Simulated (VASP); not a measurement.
# ZrPbO3 (Pm-3m) in VASP: notebook

ZrPbO3 is run at these levels: PBEsol; tasks: single point, relaxation of the atoms.

Everything below comes from runs of VASP 6.6.1. Logs are shortened: lines on timing, memory, paths and dates and some standing lists are left out, and cuts for length are marked.

## Step 1: The cell of the first run

Symmetry: Pm-3m, No. 221, cubic system. Conventional cell: a = 4.209 Å, b = 4.209 Å, c = 4.209 Å, α = 90.00°, β = 90.00°, γ = 90.00°. Within 3.9 Å of Pb (site symmetry m-3m) lie 12 O at 2.98 Å and 8 Zr at 3.65 Å. Zr (site symmetry m-3m) has 6 O at 2.10 Å within 2.8 Å. Within 2.8 Å of O (site symmetry 4/mmm) lie 2 Zr at 2.10 Å.

## Step 2: Single point, PBEsol

INCAR

```
PREC = Accurate
ENCUT = 520
EDIFF = 1E-6
ISMEAR = 0
SIGMA = 0.01
LREAL = F
LASPH = T
NELM = 80
ALGO = Normal
ISIF = 2
LWAVE = F
LCHARG = F
GGA = PS
NBANDS = 30
```

KPOINTS

```
Automatic mesh
0
Gamma
  4 4 4
```

POSCAR

```
ZrPbO3
1.0
    4.2089330000      0.0000000000      0.0000000000
    0.0000000000      4.2089330000      0.0000000000
    0.0000000000      0.0000000000      4.2089330000
Pb Zr O
1 1 3
Direct
    0.5000000000      0.5000000000      0.5000000000
    0.0000000000      0.0000000000      0.0000000000
    0.0000000000      0.5000000000      0.0000000000
    0.0000000000      0.0000000000      0.5000000000
    0.5000000000      0.0000000000      0.0000000000
```

Potentials or basis: VASP PAW PBE potentials, release 64 (Pb_d, Zr_sv, O).

Launch:

```sh
cat potpaw_PBE.64/Pb_d/POTCAR potpaw_PBE.64/Zr_sv/POTCAR potpaw_PBE.64/O/POTCAR > POTCAR
mpirun -np 1 vasp_std > vasp.out
```

OUTCAR:

```text
PREC = Accurate
   ENCUT = 520
   EDIFF = 1E-6
   ISMEAR = 0
   LREAL = F
   LASPH = T
   NELM = 80
   ISIF = 2
   GGA = PS

 ion  position               nearest neighbor table
   1  0.500  0.500  0.500-   3 2.98   4 2.98   5 2.98   3 2.98   5 2.98   4 2.98   5 2.98   5 2.98
                             3 2.98   4 2.98   3 2.98   4 2.98   2 3.65   2 3.65   2 3.65   2 3.65
   2  0.000  0.000  0.000-   3 2.10   4 2.10   5 2.10   4 2.10   3 2.10   5 2.10   1 3.65   1 3.65
                             1 3.65   1 3.65   1 3.65   1 3.65   1 3.65   1 3.65
   3  0.000  0.500  0.000-   2 2.10   2 2.10   1 2.98   1 2.98   1 2.98   1 2.98
   4  0.000  0.000  0.500-   2 2.10   2 2.10   1 2.98   1 2.98   1 2.98   1 2.98
   5  0.500  0.000  0.000-   2 2.10   2 2.10   1 2.98   1 2.98   1 2.98   1 2.98

  LATTYP: Found a simple cubic cell.
 ALAT       =     4.2089330000

  Lattice vectors:

 A1 = (   4.2089330000,   0.0000000000,   0.0000000000)
 A2 = (   0.0000000000,   4.2089330000,   0.0000000000)
 A3 = (   0.0000000000,   0.0000000000,   4.2089330000)

Analysis of symmetry for initial positions (statically):
=====================================================================
 Subroutine PRICEL returns:
 Original cell was already a primitive cell.

 Routine SETGRP: Setting up the symmetry group for a
 simple cubic supercell.

 Subroutine GETGRP returns: Found 48 space group operations
 (whereof 48 operations were pure point group operations)
 out of a pool of 48 trial point group operations.

The static configuration has the point symmetry O_h .

Analysis of symmetry for dynamics (positions and initial velocities):
=====================================================================
 Subroutine PRICEL returns:
 Original cell was already a primitive cell.

 Routine SETGRP: Setting up the symmetry group for a
 simple cubic supercell.

 Subroutine GETGRP returns: Found 48 space group operations
 (whereof 48 operations were pure point group operations)
 out of a pool of 48 trial point group operations.

The dynamic configuration has the point symmetry O_h .

 Subroutine INISYM returns: Found 48 space group operations
 (whereof 48 operations are pure point group operations),
 and found     1 'primitive' translations

----------------------------------------------------------------------------------------

                                     Primitive cell
[... 82 lines left out ...]
   EDIFF  = 0.1E-05   stopping-criterion for ELM
   LREAL  =      F    real-space projection
   EDIFFG = 0.1E-04   stopping-criterion for IOM
   NSW    =      0    number of steps for IOM
   IBRION =     -1    ionic relax: 0-MD 1-quasi-New 2-CG
   NFREE  =      0    steps in history (QN), initial steepest desc. (CG)
   ISIF   =      2    stress and relaxation
   ISYM   =      2    0-nonsym 1-usesym 2-fastsym
   POTIM  = 0.5000    time-step for ionic-motion
   TEBEG  =    0.0;   TEEND  =   0.0 temperature during run
   PSTRESS=    0.0 pullay stress
   NELECT =      44.0000    total number of electrons
   NUPDOWN=      -1.0000    fix difference up-down
   EMIN   =  10.00;   EMAX   =-10.00  energy-range for DOS
   EFERMI =   0.00;   METHOD = LEGACY
   ISMEAR =     0;   SIGMA  =   0.01  broadening in eV -4-tet -1-fermi 0-gaus
   EFERMI_NEDOS =   21; number of points for ismear=-14 and -15
   IALGO  =     38    algorithm
   IMIX   =      4    mixing-type and parameters
     AMIX     =   0.40;   BMIX     =  1.00
     AMIX_MAG =   1.60;   BMIX_MAG =  1.00
  volume/ion in A,a.u.               =      14.91       100.63
  Fermi-wavevector in a.u.,A,eV,Ry     =   1.373158  2.594892 25.654625  1.885562
  Thomas-Fermi vector in A             =   2.498700
   LORBIT       =      0    0 simple, 1 ext, 2 COOP (PROOUT), +10 PAW based schemes
   GGA     = PS    functional components
   LHFCALC =     F    Hartree Fock is set to
   AEXX    =    0.0000 exact exchange contribution
   IVDW    =     0    specifies the selected vdW correction
   LEPSILON=     F    determine dielectric tensor
   LRPA    =     F    only Hartree local field effects (RPA)
 non-spin polarized calculation
 Gauss-broadening in eV      SIGMA  =   0.01
  energy-cutoff  :      520.00
  volume of cell :       74.56
 maximum number of plane-waves:      2022
 NGX is ok and might be reduce to    32
   NGX = 15   NGY = 15   NGZ = 15

 number of electron      43.9999989 magnetization

 Free energy of the ion-electron system (eV)
  ---------------------------------------------------
  ext. energy  EPLUGINS =         0.00000000
  ---------------------------------------------------
  free energy    TOTEN  =       -41.00465389 eV

  energy without entropy =      -41.00465389  energy(sigma->0) =      -41.00465389

 E-fermi :   5.1525     XC(G=0): -11.0284

 val. band max:        4.9524218127   @ k =   0.5000   0.5000   0.0000
 cond. band min:       7.1347680864   @ k =   0.5000   0.0000   0.0000
 fundamental gap:      2.1823462737
 Fermi energy:         5.1525338332

 k-point     1 :       0.0000    0.0000    0.0000
  band No.  band energies     occupation
      1     -42.0996      2.00000
      2     -20.2721      2.00000
      3     -20.2721      2.00000
      4     -20.2721      2.00000
      5     -11.6339      2.00000
      6     -11.2857      2.00000
[... 319 lines left out ...]
     29      15.0692      0.00000
     30      15.0692      0.00000

------------------------ aborting loop because EDIFF is reached ----------------------------------------

  FORCE on cell =-STRESS in cart. coord.  units (eV):
  Direction    XX          YY          ZZ          XY          YZ          ZX
  --------------------------------------------------------------------------------------
  -------------------------------------------------------------------------------------
  Total       -3.3539532     -3.3539532     -3.3539532      0.0000000      0.0000000     -0.0000000
  in kB      -72.0695061    -72.0695061    -72.0695061      0.0000000      0.0000000     -0.0000000
  external PRESSURE =     -72.0695061 kB  Pullay stress =       0.0000000 kB

 VOLUME and BASIS-vectors are now :
 -----------------------------------------------------------------------------
  energy-cutoff  :      520.00
  volume of cell :       74.56
      direct lattice vectors                 reciprocal lattice vectors
     4.208933000  0.000000000  0.000000000     0.237589907  0.000000000  0.000000000
     0.000000000  4.208933000  0.000000000     0.000000000  0.237589907  0.000000000
     0.000000000  0.000000000  4.208933000     0.000000000  0.000000000  0.237589907

 POSITION                                       TOTAL-FORCE (eV/Angst)
 -----------------------------------------------------------------------------------
      2.10447      2.10447      2.10447         0.000000      0.000000      0.000000
      0.00000      0.00000      0.00000         0.000000      0.000000      0.000000
      0.00000      2.10447      0.00000         0.000000      0.000000      0.000000
      0.00000      0.00000      2.10447         0.000000      0.000000      0.000000
      2.10447      0.00000      0.00000         0.000000      0.000000      0.000000
 -----------------------------------------------------------------------------------
    total drift:                                0.000000      0.000000     -0.000000

  FREE ENERGIE OF THE ION-ELECTRON SYSTEM (eV)
  ---------------------------------------------------
  free  energy   TOTEN  =       -41.0046538916 eV

  energy  without entropy=      -41.0046538916  energy(sigma->0) =      -41.00465389
```

OSZICAR:

```text
N       E                     dE             d eps       ncg     rms          rms(c)
DAV:   1     0.526373793165E+03    0.52637E+03   -0.22778E+04   600   0.167E+03
DAV:   2     0.887557581083E+01   -0.51750E+03   -0.48473E+03   670   0.476E+02
DAV:   3    -0.455543510752E+02   -0.54430E+02   -0.53027E+02   746   0.160E+02
DAV:   4    -0.488078504254E+02   -0.32535E+01   -0.32473E+01   970   0.347E+01
DAV:   5    -0.489001824029E+02   -0.92332E-01   -0.92298E-01   830   0.466E+00    0.279E+01
DAV:   6    -0.413907222096E+02    0.75095E+01   -0.35814E+01   810   0.384E+01    0.110E+01
DAV:   7    -0.411076065049E+02    0.28312E+00   -0.29164E+00   794   0.104E+01    0.883E+00
DAV:   8    -0.410349189726E+02    0.72688E-01   -0.71190E-01   802   0.823E+00    0.439E+00
DAV:   9    -0.410040940889E+02    0.30825E-01   -0.13157E-01   856   0.271E+00    0.405E-01
DAV:  10    -0.410059695673E+02   -0.18755E-02   -0.14377E-02   792   0.130E+00    0.860E-01
DAV:  11    -0.410046213728E+02    0.13482E-02   -0.43243E-03   762   0.818E-01    0.304E-02
DAV:  12    -0.410046511166E+02   -0.29744E-04   -0.20154E-04   856   0.955E-02    0.296E-02
DAV:  13    -0.410046541799E+02   -0.30633E-05   -0.15046E-05   838   0.360E-02    0.331E-03
DAV:  14    -0.410046538916E+02    0.28829E-06   -0.12501E-06   592   0.680E-03
   1 F= -.41004654E+02 E0= -.41004654E+02  d E =0.000000E+00
```

Run time: 11 s. Hardware: 1 thread of Intel Xeon Platinum 8559C (Emerald Rapids), shared host; peak memory 0.18 GiB.

What came out:

```yaml
Free_energy: -41.0047 eV
Pressure: -7.2 GPa
Band_gap_on_the_k_mesh: 2.18 eV (least direct gap 2.33 eV)
```

Caveat: the cell stands under tension; the PAW data sets were made with another functional, which shifts forces and pressure a little; spin-orbit coupling is left out, which moves the levels of the heavy elements. A k mesh can miss the band edges.

## Step 3: Relaxation of the atoms, PBEsol

INCAR

```
SYSTEM = ZrPbO3
PREC = Accurate ; ENCUT = 520
EDIFF = 1E-7 ; ISMEAR = 0
SIGMA = 0.01 ; LREAL = .False.
LASPH = .True. ; NELM = 100
ALGO = Normal ; ISIF = 2
LWAVE = .False. ; LCHARG = .False.
GGA = PS ; IBRION = 2
NSW = 100 ; EDIFFG = -0.015
```

KPOINTS

```
regular mesh
0
Gamma
  4 4 4
  0 0 0
```

POSCAR is that of step 2.

Potentials or basis: VASP PAW PBE potentials, release 64 (Pb_d, Zr_sv, O).

Launch:

```sh
cat potpaw_PBE.64/Pb_d/POTCAR potpaw_PBE.64/Zr_sv/POTCAR potpaw_PBE.64/O/POTCAR > POTCAR
mpirun -np 1 vasp_std > vasp.out
```

OUTCAR:

```text
SYSTEM = ZrPbO3
   PREC = Accurate
   ENCUT = 520
   EDIFF = 1E-7
   ISMEAR = 0
   LREAL = .False.
   LASPH = .True.
   NELM = 100
   ISIF = 2
   GGA = PS
   IBRION = 2
   NSW = 100
   EDIFFG = -0.015

 ion  position               nearest neighbor table
   1  0.500  0.500  0.500-   3 2.98   4 2.98   5 2.98   3 2.98   5 2.98   4 2.98   5 2.98   5 2.98
                             3 2.98   4 2.98   3 2.98   4 2.98   2 3.65   2 3.65   2 3.65   2 3.65
   2  0.000  0.000  0.000-   3 2.10   4 2.10   5 2.10   4 2.10   3 2.10   5 2.10   1 3.65   1 3.65
                             1 3.65   1 3.65   1 3.65   1 3.65   1 3.65   1 3.65
   3  0.000  0.500  0.000-   2 2.10   2 2.10   1 2.98   1 2.98   1 2.98   1 2.98
   4  0.000  0.000  0.500-   2 2.10   2 2.10   1 2.98   1 2.98   1 2.98   1 2.98
   5  0.500  0.000  0.000-   2 2.10   2 2.10   1 2.98   1 2.98   1 2.98   1 2.98

  LATTYP: Found a simple cubic cell.
 ALAT       =     4.2089330000

  Lattice vectors:

 A1 = (   4.2089330000,   0.0000000000,   0.0000000000)
 A2 = (   0.0000000000,   4.2089330000,   0.0000000000)
 A3 = (   0.0000000000,   0.0000000000,   4.2089330000)

Analysis of symmetry for initial positions (statically):
=====================================================================
 Subroutine PRICEL returns:
 Original cell was already a primitive cell.

 Routine SETGRP: Setting up the symmetry group for a
 simple cubic supercell.

 Subroutine GETGRP returns: Found 48 space group operations
 (whereof 48 operations were pure point group operations)
 out of a pool of 48 trial point group operations.

The static configuration has the point symmetry O_h .

Analysis of symmetry for dynamics (positions and initial velocities):
=====================================================================
 Subroutine PRICEL returns:
 Original cell was already a primitive cell.

 Routine SETGRP: Setting up the symmetry group for a
[... 118 lines left out ...]
  volume/ion in A,a.u.               =      14.91       100.63
  Fermi-wavevector in a.u.,A,eV,Ry     =   1.373158  2.594892 25.654625  1.885562
  Thomas-Fermi vector in A             =   2.498700
   LORBIT       =      0    0 simple, 1 ext, 2 COOP (PROOUT), +10 PAW based schemes
   GGA     = PS    functional components
   LHFCALC =     F    Hartree Fock is set to
   AEXX    =    0.0000 exact exchange contribution
   IVDW    =     0    specifies the selected vdW correction
   LEPSILON=     F    determine dielectric tensor
   LRPA    =     F    only Hartree local field effects (RPA)
 conjugate gradient relaxation of ions
 non-spin polarized calculation
 Gauss-broadening in eV      SIGMA  =   0.01
  energy-cutoff  :      520.00
  volume of cell :       74.56
 maximum number of plane-waves:      2022
 NGX is ok and might be reduce to    32
   NGX = 15   NGY = 15   NGZ = 15

 number of electron      43.9999989 magnetization

 Free energy of the ion-electron system (eV)
  ---------------------------------------------------
  ext. energy  EPLUGINS =         0.00000000
  ---------------------------------------------------
  free energy    TOTEN  =       -41.00465380 eV

  energy without entropy =      -41.00465380  energy(sigma->0) =      -41.00465380

 E-fermi :   5.0686     XC(G=0): -11.0283

 val. band max:        4.9523741915   @ k =   0.5000   0.5000   0.0000
 cond. band min:       7.1348391753   @ k =   0.5000   0.0000   0.0000
 fundamental gap:      2.1824649839
 Fermi energy:         5.0685509401

 k-point     1 :       0.0000    0.0000    0.0000
  band No.  band energies     occupation
      1     -42.0995      2.00000
      2     -20.2719      2.00000
      3     -20.2719      2.00000
      4     -20.2719      2.00000
      5     -11.6339      2.00000
      6     -11.2856      2.00000
[... 279 lines left out ...]
     25      10.3267      0.00000
     26      11.8120      0.00000

------------------------ aborting loop because EDIFF is reached ----------------------------------------

  FORCE on cell =-STRESS in cart. coord.  units (eV):
  Direction    XX          YY          ZZ          XY          YZ          ZX
  --------------------------------------------------------------------------------------
  -------------------------------------------------------------------------------------
  Total       -3.3548756     -3.3548756     -3.3548756      0.0000000     -0.0000000      0.0000000
  in kB      -72.0893272    -72.0893272    -72.0893272      0.0000000     -0.0000000      0.0000000
  external PRESSURE =     -72.0893272 kB  Pullay stress =       0.0000000 kB

 VOLUME and BASIS-vectors are now :
 -----------------------------------------------------------------------------
  energy-cutoff  :      520.00
  volume of cell :       74.56
      direct lattice vectors                 reciprocal lattice vectors
     4.208933000  0.000000000  0.000000000     0.237589907  0.000000000  0.000000000
     0.000000000  4.208933000  0.000000000     0.000000000  0.237589907  0.000000000
     0.000000000  0.000000000  4.208933000     0.000000000  0.000000000  0.237589907

 POSITION                                       TOTAL-FORCE (eV/Angst)
 -----------------------------------------------------------------------------------
      2.10447      2.10447      2.10447         0.000000      0.000000      0.000000
      0.00000      0.00000      0.00000         0.000000      0.000000      0.000000
      0.00000      2.10447      0.00000         0.000000      0.000000      0.000000
      0.00000      0.00000      2.10447         0.000000      0.000000      0.000000
      2.10447      0.00000      0.00000         0.000000      0.000000      0.000000
 -----------------------------------------------------------------------------------
    total drift:                                0.000000      0.000000     -0.000000

  FREE ENERGIE OF THE ION-ELECTRON SYSTEM (eV)
  ---------------------------------------------------
  free  energy   TOTEN  =       -41.0046538038 eV

  energy  without entropy=      -41.0046538038  energy(sigma->0) =      -41.00465380

 reached required accuracy - stopping structural energy minimisation
```

OSZICAR:

```text
N       E                     dE             d eps       ncg     rms          rms(c)
DAV:   1     0.556376702685E+03    0.55638E+03   -0.23505E+04   520   0.192E+03
DAV:   2     0.173153331042E+02   -0.53906E+03   -0.52670E+03   594   0.522E+02
DAV:   3    -0.448118837522E+02   -0.62127E+02   -0.60915E+02   614   0.183E+02
DAV:   4    -0.488337038928E+02   -0.40218E+01   -0.40126E+01   910   0.418E+01
DAV:   5    -0.488992405470E+02   -0.65537E-01   -0.65502E-01   680   0.443E+00    0.279E+01
DAV:   6    -0.413045713792E+02    0.75947E+01   -0.48331E+01   670   0.444E+01    0.126E+01
DAV:   7    -0.410923438615E+02    0.21223E+00   -0.38181E+00   688   0.121E+01    0.764E+00
DAV:   8    -0.410090352711E+02    0.83309E-01   -0.45970E-01   724   0.640E+00    0.722E-01
DAV:   9    -0.410044744537E+02    0.45608E-02   -0.10320E-01   790   0.230E+00    0.383E-01
DAV:  10    -0.410045382189E+02   -0.63765E-04   -0.10791E-02   752   0.118E+00    0.163E-01
DAV:  11    -0.410046628719E+02   -0.12465E-03   -0.80392E-04   702   0.234E-01    0.348E-02
DAV:  12    -0.410046540538E+02    0.88181E-05   -0.65737E-05   766   0.796E-02    0.608E-03
DAV:  13    -0.410046542661E+02   -0.21232E-06   -0.38529E-06   792   0.241E-02    0.423E-03
DAV:  14    -0.410046538384E+02    0.42771E-06   -0.12081E-06   604   0.111E-02    0.752E-04
DAV:  15    -0.410046538038E+02    0.34584E-07   -0.10847E-07   396   0.283E-03
   1 F= -.41004654E+02 E0= -.41004654E+02  d E =-.410047E+02
```

CONTCAR:

```text
ZrPbO3
   1.00000000000000
     4.2089330000000000    0.0000000000000000    0.0000000000000000
     0.0000000000000000    4.2089330000000000    0.0000000000000000
     0.0000000000000000    0.0000000000000000    4.2089330000000000
  Pb              Zr              O
     1     1     3
Direct
     0.5000000000000000    0.5000000000000000    0.5000000000000000
     0.0000000000000000    0.0000000000000000    0.0000000000000000
     0.0000000000000000    0.5000000000000000    0.0000000000000000
     0.0000000000000000    0.0000000000000000    0.5000000000000000
     0.5000000000000000    0.0000000000000000    0.0000000000000000

  0.00000000E+00  0.00000000E+00  0.00000000E+00
  0.00000000E+00  0.00000000E+00  0.00000000E+00
  0.00000000E+00  0.00000000E+00  0.00000000E+00
  0.00000000E+00  0.00000000E+00  0.00000000E+00
  0.00000000E+00  0.00000000E+00  0.00000000E+00
```

It took 10 s on 1 thread of Intel Xeon Platinum 8559C (Emerald Rapids), shared host; peak memory 0.18 GiB.

Results:

```yaml
Free_energy: -41.0047 eV
Pressure_after_relaxing: -7.2 GPa
Band_gap_on_the_k_mesh: 2.18 eV (least direct gap 2.33 eV)
```

Final structure:
```cif
data_structure
_symmetry_space_group_name_H-M 'P 1'
_symmetry_Int_Tables_number 1
_cell_length_a 4.2089
_cell_length_b 4.2089
_cell_length_c 4.2089
_cell_angle_alpha 90.000
_cell_angle_beta 90.000
_cell_angle_gamma 90.000
_cell_volume 74.56
loop_
_atom_site_label
_atom_site_type_symbol
_atom_site_fract_x
_atom_site_fract_y
_atom_site_fract_z
_atom_site_occupancy
Pb1 Pb 0.50000 0.50000 0.50000 1
Zr1 Zr 0.00000 0.00000 0.00000 1
O1 O 0.00000 0.50000 0.00000 1
O2 O 0.00000 0.00000 0.50000 1
O3 O 0.50000 0.00000 0.00000 1
```

Caveat: the relaxation stopped at its first step, so nothing moved; the PAW data sets were made with another functional, which shifts forces and pressure a little; spin-orbit coupling is left out, which moves the levels of the heavy elements. A k mesh can miss the band edges.
